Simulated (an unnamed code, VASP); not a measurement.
# ZrO2 (amorphous ZrO2): VASP beside the unnamed code

Aim: how closely do two programs agree when they are given the same cell, functional and k mesh? Of the first pair: The structure shown is the start of the unnamed-code relaxation below; VASP solves that cell, so the two are compared at the walk's first step.

Program: the unnamed code. Level of theory: plane waves, with VASP 6.6.1 beside it; PBE. Results are calculated unless marked as measured.

### 1. The starting structure

The cell holds 84 atoms: 28 Zr and 56 O. Its edges and angles: a = 10.328 Å, b = 10.328 Å, c = 10.328 Å, α = 90.0°, β = 90.0°, γ = 90.0°. As first built, before any earlier steps moved the atoms or strained the cell (in the runner's words): 84 atoms (28 Zr, 56 O) placed at random at 5.2 g/cm^3, melted at 5000 K for 10 ps at fixed volume with the Morse and Coulomb pair potential with partial charges (Pedone, Malavasi, Menziani, Cormack and Segre, J. Phys. Chem. B 110, 11780 (2006)). Quenched from 5000 K to 300 K at 50 K/ps and fixed volume, held 5 ps, then minimised at fixed cell.

### 2. The unnamed code: relaxation, PBE

The unnamed code runs on its default PAW (the set named soft_2) files.

The two programs are compared at the cell with which this relaxation starts, whose forces are those of its first step.

The input, input.yaml:

```yaml
crystal:
  lattice:
    - [10.3283, 0.0, 0.0]
    - [0.0, 10.3283, 0.0]
    - [0.0, 0.0, 10.3283]
  atoms:
    - { symbol: Zr, position: [0.4473, 0.41325, 0.6386] }
    - { symbol: Zr, position: [0.70486, 0.19956, 0.72755] }
    - { symbol: Zr, position: [0.75506, 0.54268, 0.57133] }
    - { symbol: Zr, position: [0.26496, 0.80762, 0.02904] }
    - { symbol: Zr, position: [0.58434, 0.38433, 0.9603] }
    - { symbol: Zr, position: [0.11361, 0.50086, 0.54954] }
    - { symbol: Zr, position: [0.98498, 0.03211, 0.91026] }
    - { symbol: Zr, position: [0.29549, 0.20212, 0.44912] }
    - { symbol: Zr, position: [0.22847, 0.50195, 0.90988] }
    - { symbol: Zr, position: [0.20836, 0.18292, 0.08724] }
    - { symbol: Zr, position: [0.54294, 0.67778, 0.83548] }
    - { symbol: Zr, position: [0.94662, 0.38971, 0.84009] }
    - { symbol: Zr, position: [0.68869, 0.57328, 0.18894] }
    - { symbol: Zr, position: [0.31751, 0.12238, 0.81316] }
    - { symbol: Zr, position: [0.89836, 0.76231, 0.74327] }
    - { symbol: Zr, position: [0.3465, 0.48977, 0.25239] }
    - { symbol: Zr, position: [0.51159, 0.17336, 0.17987] }
    - { symbol: Zr, position: [0.03807, 0.48677, 0.19397] }
    - { symbol: Zr, position: [0.80502, 0.3094, 0.40827] }
    - { symbol: Zr, position: [0.80549, 0.92926, 0.48482] }
    - { symbol: Zr, position: [0.03018, 0.13055, 0.58884] }
    - { symbol: Zr, position: [0.8218, 0.20986, 0.1184] }
    - { symbol: Zr, position: [0.26108, 0.75781, 0.65087] }
    - { symbol: Zr, position: [0.90188, 0.81902, 0.14402] }
    - { symbol: Zr, position: [0.52068, 0.82957, 0.26032] }
    - { symbol: Zr, position: [0.15195, 0.90638, 0.31835] }
    - { symbol: Zr, position: [0.50149, 0.95476, 0.59914] }
    - { symbol: Zr, position: [0.62283, 0.97408, 0.94964] }
    - { symbol: O, position: [0.85574, 0.00949, 0.0861] }
    - { symbol: O, position: [0.10086, 0.79138, 0.15221] }
    - { symbol: O, position: [0.46439, 0.82044, 0.96398] }
    - { symbol: O, position: [0.70439, 0.77583, 0.18187] }
    - { symbol: O, position: [0.62187, 0.58292, 0.99491] }
    - { symbol: O, position: [0.10989, 0.11473, 0.77034] }
    - { symbol: O, position: [0.75569, 0.34805, 0.86067] }
    - { symbol: O, position: [0.30491, 0.95778, 0.68446] }
    - { symbol: O, position: [0.25635, 0.79858, 0.45502] }
    - { symbol: O, position: [0.12692, 0.29793, 0.50838] }
    - { symbol: O, position: [0.39227, 0.12687, 0.01163] }
    - { symbol: O, position: [0.68387, 0.33608, 0.57088] }
    - { symbol: O, position: [0.46347, 0.77465, 0.67814] }
    - { symbol: O, position: [0.79625, 0.74036, 0.56867] }
    - { symbol: O, position: [0.64053, 0.18404, 0.01947] }
    - { symbol: O, position: [0.23734, 0.70697, 0.85163] }
    - { symbol: O, position: [0.24602, 0.29541, 0.91763] }
    - { symbol: O, position: [0.93951, 0.87265, 0.34172] }
    - { symbol: O, position: [0.33181, 0.87437, 0.21032] }
    - { symbol: O, position: [0.28295, 0.60197, 0.08489] }
    - { symbol: O, position: [0.44947, 0.07768, 0.45381] }
    - { symbol: O, position: [0.95449, 0.83144, 0.9257] }
    - { symbol: O, position: [0.09652, 0.0609, 0.19594] }
    - { symbol: O, position: [0.51657, 0.03925, 0.7897] }
    - { symbol: O, position: [0.4981, 0.62839, 0.25804] }
    - { symbol: O, position: [0.19882, 0.37189, 0.1625] }
    - { symbol: O, position: [0.53231, 0.29488, 0.78413] }
    - { symbol: O, position: [0.32802, 0.17915, 0.25388] }
    - { symbol: O, position: [0.60881, 0.87005, 0.43391] }
    - { symbol: O, position: [0.68442, 0.04224, 0.60356] }
    - { symbol: O, position: [0.7895, 0.06195, 0.85264] }
    - { symbol: O, position: [0.18581, 0.99258, 0.96609] }
    - { symbol: O, position: [0.39505, 0.38402, 0.42831] }
    - { symbol: O, position: [0.59007, 0.55252, 0.67799] }
    - { symbol: O, position: [0.15999, 0.05095, 0.45987] }
    - { symbol: O, position: [0.89093, 0.61815, 0.18697] }
    - { symbol: O, position: [0.06797, 0.6925, 0.6349] }
    - { symbol: O, position: [0.30199, 0.55524, 0.6122] }
    - { symbol: O, position: [0.97717, 0.22478, 0.98435] }
    - { symbol: O, position: [0.90465, 0.25028, 0.6923] }
    - { symbol: O, position: [0.11302, 0.44876, 0.74788] }
    - { symbol: O, position: [0.74003, 0.39746, 0.10782] }
    - { symbol: O, position: [0.33926, 0.2385, 0.64396] }
    - { symbol: O, position: [0.42382, 0.50564, 0.86007] }
    - { symbol: O, position: [0.94182, 0.94472, 0.64834] }
    - { symbol: O, position: [0.68768, 0.20678, 0.27761] }
    - { symbol: O, position: [0.70186, 0.80689, 0.83652] }
    - { symbol: O, position: [0.47743, 0.37417, 0.13635] }
    - { symbol: O, position: [0.93274, 0.32333, 0.25029] }
    - { symbol: O, position: [0.87871, 0.12521, 0.4554] }
    - { symbol: O, position: [0.92192, 0.45905, 0.49923] }
    - { symbol: O, position: [0.8616, 0.56137, 0.74994] }
    - { symbol: O, position: [0.03913, 0.49303, 0.99009] }
    - { symbol: O, position: [0.71189, 0.49723, 0.37463] }
    - { symbol: O, position: [0.57117, 0.98571, 0.14903] }
    - { symbol: O, position: [0.16129, 0.53376, 0.34976] }
kpoints:
  mp_grid: { grid: [1, 1, 1] }
hamiltonian:
  xc: pbe
scf:
  occupations: { method: fermi_dirac, width: 0.025 }
output:
  forces: true
relax:
  f_tol: 0.04
  max_steps: 250
  cell: {}
```

Launch:

```bash
> dft run input.yaml --threads 4 --pin off --max-ram 8192MiB --backend cpu --events-out ev --progress --plain --runs-dir out
```

Numbers of over 12 decimals in the logs are rounded to 6 here.

The log of the run:

```text
Engine: dft, aarch64-unknown-linux-gnu
Pseudopotentials: kind: paw
Pseudopotential: Zr, paw, valence charge 12, recommended cutoff 420 eV (normal), Zr.paw
Pseudopotential: O, paw, valence charge 6, recommended cutoff 420 eV (normal), O.paw
Functional definition: PBE
  parameter kappa = 0.804
  parameter beta = 0.066725
  exchange = pbe_x(kappa = kappa, mu = beta*pi^2/3)
  correlation = pbe_c(beta = beta)
Crystal: 84 atoms, lattice volume = 1101.759 Å³
Basis set: ecut = 420 eV, 21559 PW (Γ), exchange–correlation on 144×144×144 points (8 copies of the dense FFT grid, shifted against one another)
Bands: 420, of which v1, the nominal top of the filled ones, is band 336 counted from 1 (335 counted from 0)
Symmetry: 1 space group operations
Space group: P1 (ITA 1), of the structure as read, at distance tolerance 1.0e-4 Å
k-points: 1
Non-local potential: Zr, projectors of the file, l = 0: 3, l = 1: 2, l = 2: 2, l = 3: 2
Non-local potential: O, projectors of the file, l = 0: 2, l = 1: 2, l = 2: 1
PAW form: soft (Blöchl's): semilocal exchange-correlation on the pseudo side does not see the compensation charge
PAW one-centre angular grid: Zr, 590 points (default); XC on 64 Gauss nodes
PAW one-centre angular grid: O, 110 points (default); XC on 64 Gauss nodes
Initial density: superposition of atomic densities (neutral atoms: chi_scale 0, normalization atom), corrected by the library's trained network
Initial wavefunctions: pseudopotential atomic-orbital guess
Functional: x = pbe(κ = 0.804, μ = 0.219515), c = pbe(β = 0.066725)
SCF iter   1: F=—  HF=-149056.007384 eV  |F-HF|=—  |Δ(HF+E_count)|=         —  Δρ=4.35e-3  dr2=1.82e-1  ethr=1.77e-3  ⟨swp⟩=5.0  Hψ=1531  notcnv=0  defer=48
preconditioner: auto → Resta (q_TF=auto, 2.512 Å⁻¹)  ε∞=4.0  [insulator: Δε(μ)=2.849 eV  Ē_g=16.096 eV  σ=0.025 eV  W_gap=1.00  n_scr=304 (ndim 8)  ℏωp=27.8 eV  f_vac=0.052  D(μ)=0.00/eV (n_scr^D=0)  ε∞_Penn≈4.0]
SCF iter   2: F=—  HF=-149055.981878 eV  |F-HF|=—  |Δ(HF+E_count)|=   2.55e-2  Δρ=2.27e-3  dr2=3.12e-2  ethr=2.72e-5  ⟨swp⟩=2.0  Hψ=816  notcnv=0  defer=80
SCF iter   3: F=—  HF=-149055.982908 eV  |F-HF|=—  |Δ(HF+E_count)|=   1.03e-3  Δρ=1.03e-3  dr2=8.51e-3  ethr=4.65e-6  ⟨swp⟩=2.0  Hψ=520  notcnv=0  defer=80
SCF iter   4: F=—  HF=-149055.984498 eV  |F-HF|=—  |Δ(HF+E_count)|=   1.59e-3  Δρ=2.51e-4  dr2=6.34e-4  ethr=1.27e-6  ⟨swp⟩=2.0  Hψ=511  notcnv=0  defer=80
SCF iter   5: F=—  HF=-149055.984745 eV  |F-HF|=—  |Δ(HF+E_count)|=   2.47e-4  Δρ=1.79e-4  dr2=3.25e-4  ethr=9.44e-8  ⟨swp⟩=2.0  Hψ=564  notcnv=0  defer=80
SCF iter   6: F=—  HF=-149055.984684 eV  |F-HF|=—  |Δ(HF+E_count)|=   6.16e-5  Δρ=5.20e-5  dr2=2.50e-5  ethr=4.84e-8  ⟨swp⟩=2.0  Hψ=522  notcnv=0  defer=80
SCF iter   7: F=—  HF=-149055.987051 eV  |F-HF|=—  |Δ(HF+E_count)|=   2.37e-3  Δρ=2.46e-5  dr2=6.39e-6  ethr=3.72e-9  ⟨swp⟩=2.0  Hψ=751  notcnv=0  defer=80
SCF iter   8: F=—  HF=-149055.987052 eV  |F-HF|=—  |Δ(HF+E_count)|=   6.83e-7  Δρ=9.46e-6  dr2=8.86e-7  ethr=9.52e-10  ⟨swp⟩=2.0  Hψ=512  notcnv=0  defer=80
SCF iter   9: F=—  HF=-149055.987053 eV  |F-HF|=—  |Δ(HF+E_count)|=   6.72e-7  Δρ=2.79e-6  dr2=1.02e-7  ethr=1.32e-10  ⟨swp⟩=2.0  Hψ=510  notcnv=0  defer=80
SCF iter  10: F=-149055.987053 eV  HF=-149055.987053 eV  |F-HF|=4.32e-8  |Δ(HF+E_count)|=   1.18e-7  Δρ=2.54e-6  dr2=6.81e-8  ethr=1.49e-11  ⟨swp⟩=4.0  Hψ=1110  notcnv=0
SCF 1 converged in 10 iterations: F = -149055.987053 eV  dr2 = 6.81e-8
  greatest PAW one-centre occupation: 0.995 electrons in one spin orbital (limit 2), on the Zr atom at site 24 (counted from 0), in its partial waves of l = 0
relax step   1: F+E_penalty+E_count = -149055.98705275 eV  Δ(F+E_penalty+E_count) = +0.000e0 eV  max|allowed force component| = 1.409e0 eV/Å  Δτ_max = 0.0000 Å  P = -2.825 GPa  Ω = 1101.759 Å³  (10 SCF iters, dr2 threshold 1.00e-7 eV, accepted)
Crystal: 84 atoms, lattice volume = 1077.563 Å³
Basis set: ecut = 420 eV, 21023 PW (Γ), exchange–correlation on 144×144×144 points (8 copies of the dense FFT grid, shifted against one another)
Initial density: handed on by an earlier stage of this run
Initial wavefunctions: those handed on with the density
iter 1 solved again at ethr=8.37e-5 eV; its pass at ethr=3.10e-3 eV (dr2=5.63e-1 eV) is discarded
SCF iter   1: F=—  HF=-149056.975509 eV  |F-HF|=—  |Δ(HF+E_count)|=         —  Δρ=9.29e-3  dr2=5.76e-1  ethr=8.37e-5  ⟨swp⟩=7.0  Hψ=1942  notcnv=0
preconditioner: auto → Resta (q_TF=auto, 2.522 Å⁻¹)  ε∞=4.0  [insulator: Δε(μ)=3.126 eV  Ē_g=16.216 eV  σ=0.025 eV  W_gap=1.00  n_scr=274 (ndim 8)  ℏωp=28.1 eV  f_vac=0.045  D(μ)=0.00/eV (n_scr^D=0)  ε∞_Penn≈4.0]
SCF iter   2: F=—  HF=-149056.879041 eV  |F-HF|=—  |Δ(HF+E_count)|=   9.65e-2  Δρ=4.62e-3  dr2=1.34e-1  ethr=8.37e-5  ⟨swp⟩=4.0  Hψ=683  notcnv=0
SCF iter   3: F=—  HF=-149056.872462 eV  |F-HF|=—  |Δ(HF+E_count)|=   6.58e-3  Δρ=2.31e-3  dr2=4.84e-2  ethr=1.99e-5  ⟨swp⟩=5.0  Hψ=737  notcnv=0
[...]
atom  62  O     -0.00254087     0.00368663     0.00956107
  atom  63  O      0.00537675    -0.00380446    -0.00570717
  atom  64  O     -0.00125099     0.00141229     0.00081967
  atom  65  O      0.00214176     0.00366818    -0.00331369
  atom  66  O      0.00433002    -0.00517669     0.00241556
  atom  67  O      0.00171324     0.00347469    -0.00111638
  atom  68  O     -0.00066853     0.00056562     0.00321821
  atom  69  O     -0.00014343    -0.00375909     0.00008386
  atom  70  O      0.00068480    -0.00173831    -0.00657276
  atom  71  O      0.00033157     0.00505918    -0.00335235
  atom  72  O     -0.00386920     0.00110640     0.00159169
  atom  73  O      0.00061530    -0.00307235    -0.00570488
  atom  74  O     -0.00540119    -0.00393925    -0.00286604
  atom  75  O     -0.00555677     0.00048043    -0.00085005
  atom  76  O     -0.00235312     0.00546831    -0.00105142
  atom  77  O      0.00196768     0.00389959    -0.00158205
  atom  78  O     -0.00375088    -0.00132651    -0.00138224
  atom  79  O     -0.00133226     0.00614470     0.00248942
  atom  80  O      0.00017462     0.00110692    -0.00616114
  atom  81  O     -0.00065897    -0.00311267    -0.00059824
  atom  82  O      0.00467451     0.00058962     0.00025938
  atom  83  O      0.00141753     0.00188662    -0.00650121
  atom  84  O      0.00091975     0.00134341     0.00000343
  max |Σ_I F_I| component: 7.26e-6 eV/Å
--- Stress (GPa, compression-positive) ---
       -0.001051      -0.010600       0.006376
       -0.010600      -0.034199       0.005669
        0.006376       0.005669      -0.042120
  P = ⅓ Tr σ = -0.0258 GPa (-0.258 kbar)
--- Relaxed structure (13 steps of the walk, 13 accepted, 2 SCFs on fresh bases) ---
  F+E_penalty+E_count = -149058.18096316 eV   max|allowed force component| = 1.318e-2 eV/Å   (the final SCF, on the basis selected at the relaxed cell)
  cell:  # Å, volume = 1085.8075 Å³
    - [10.501752, -0.099218, 0.021917]
    - [-0.099218, 10.175155, 0.016342]
    - [0.021917, 0.016342, 10.162327]
  atoms:
    - { symbol: Zr, position: [0.439361, 0.426491, 0.643900] }
    - { symbol: Zr, position: [0.705575, 0.198200, 0.734698] }
    - { symbol: Zr, position: [0.757942, 0.540966, 0.566292] }
    - { symbol: Zr, position: [0.258343, 0.804436, 0.031429] }
    - { symbol: Zr, position: [0.584130, 0.388906, 0.961434] }
    - { symbol: Zr, position: [0.113008, 0.507841, 0.546559] }
    - { symbol: Zr, position: [0.987587, 0.043181, 0.862741] }
    - { symbol: Zr, position: [0.309041, 0.196772, 0.457115] }
    - { symbol: Zr, position: [0.231224, 0.489999, 0.926603] }
    - { symbol: Zr, position: [0.196022, 0.181372, 0.089559] }
    - { symbol: Zr, position: [0.540256, 0.688681, 0.835490] }
    - { symbol: Zr, position: [0.948452, 0.397823, 0.838140] }
    - { symbol: Zr, position: [0.686334, 0.572328, 0.190715] }
    - { symbol: Zr, position: [0.317958, 0.114112, 0.820956] }
    - { symbol: Zr, position: [0.911403, 0.753136, 0.747603] }
    - { symbol: Zr, position: [0.348149, 0.474229, 0.250141] }
    - { symbol: Zr, position: [0.497058, 0.164149, 0.191041] }
    - { symbol: Zr, position: [0.028597, 0.486733, 0.194652] }
    - { symbol: Zr, position: [0.794962, 0.298712, 0.387399] }
    - { symbol: Zr, position: [0.807425, 0.926733, 0.492624] }
    - { symbol: Zr, position: [0.035152, 0.150878, 0.571741] }
    - { symbol: Zr, position: [0.810135, 0.209476, 0.078285] }
    - { symbol: Zr, position: [0.263893, 0.764539, 0.656537] }
    - { symbol: Zr, position: [0.896838, 0.831471, 0.149385] }
    - { symbol: Zr, position: [0.519019, 0.826571, 0.273336] }
    - { symbol: Zr, position: [0.152126, 0.896347, 0.322258] }
    - { symbol: Zr, position: [0.503848, 0.963251, 0.594906] }
    - { symbol: Zr, position: [0.618341, 0.968758, 0.955142] }
    - { symbol: O, position: [0.829580, 0.011290, 0.113665] }
    - { symbol: O, position: [0.093529, 0.790707, 0.149962] }
    - { symbol: O, position: [0.457565, 0.824947, 0.955815] }
    - { symbol: O, position: [0.698192, 0.777210, 0.183320] }
    - { symbol: O, position: [0.624844, 0.582995, 0.987557] }
    - { symbol: O, position: [0.128957, 0.109229, 0.739304] }
    - { symbol: O, position: [0.768774, 0.329430, 0.892662] }
    - { symbol: O, position: [0.318603, 0.961595, 0.677715] }
    - { symbol: O, position: [0.231073, 0.788339, 0.466286] }
    - { symbol: O, position: [0.143840, 0.305440, 0.515073] }
    - { symbol: O, position: [0.375109, 0.116508, 0.032628] }
    - { symbol: O, position: [0.717621, 0.327528, 0.574083] }
    - { symbol: O, position: [0.468151, 0.775978, 0.663127] }
    - { symbol: O, position: [0.803435, 0.738723, 0.572750] }
    - { symbol: O, position: [0.616265, 0.181152, 0.022631] }
    - { symbol: O, position: [0.228734, 0.703986, 0.858374] }
    - { symbol: O, position: [0.256999, 0.288857, 0.897377] }
    - { symbol: O, position: [0.939057, 0.872968, 0.344727] }
    - { symbol: O, position: [0.328931, 0.862975, 0.219471] }
    - { symbol: O, position: [0.290897, 0.610523, 0.089241] }
    - { symbol: O, position: [0.445789, 0.057355, 0.419780] }
    - { symbol: O, position: [0.952616, 0.845853, 0.920950] }
    - { symbol: O, position: [0.115456, 0.057594, 0.208366] }
    - { symbol: O, position: [0.526602, 0.050265, 0.795504] }
[...]
- { symbol: O, position: [0.933432, 0.318476, 0.235934] }
    - { symbol: O, position: [0.879989, 0.125859, 0.451888] }
    - { symbol: O, position: [0.931445, 0.461119, 0.494969] }
    - { symbol: O, position: [0.854631, 0.555063, 0.754247] }
    - { symbol: O, position: [0.028629, 0.500309, 0.988957] }
    - { symbol: O, position: [0.710438, 0.494079, 0.376196] }
    - { symbol: O, position: [0.557552, 0.977809, 0.152768] }
    - { symbol: O, position: [0.163560, 0.523701, 0.339916] }
```

It took 3.6 min on 4 threads of Arm Neoverse V1, shared host; peak memory 1.6 GiB.

Reading the cycles: dr2 is the Hartree energy of the density residual (eV), the measure of convergence; HF is the Harris–Foulkes estimate of the energy, which meets the free energy F at convergence.

(Part 1 of 2 ends here.)

[Lines on the potential files, build, host, timing and source positions are cut from VASP's logs without a mark.]

[Logs are printed without paths, hosts, clocks, repeated set-up lines and the standing remarks that a program may print on its own settings, such as how far it seeks lower states.]

[Hosts, paths, dates, database ids (printed as entryN), source tags and the programs' standing remarks are cut or masked in the printed files.]

[VASP runs that did not converge can be left out without a line of their own.]
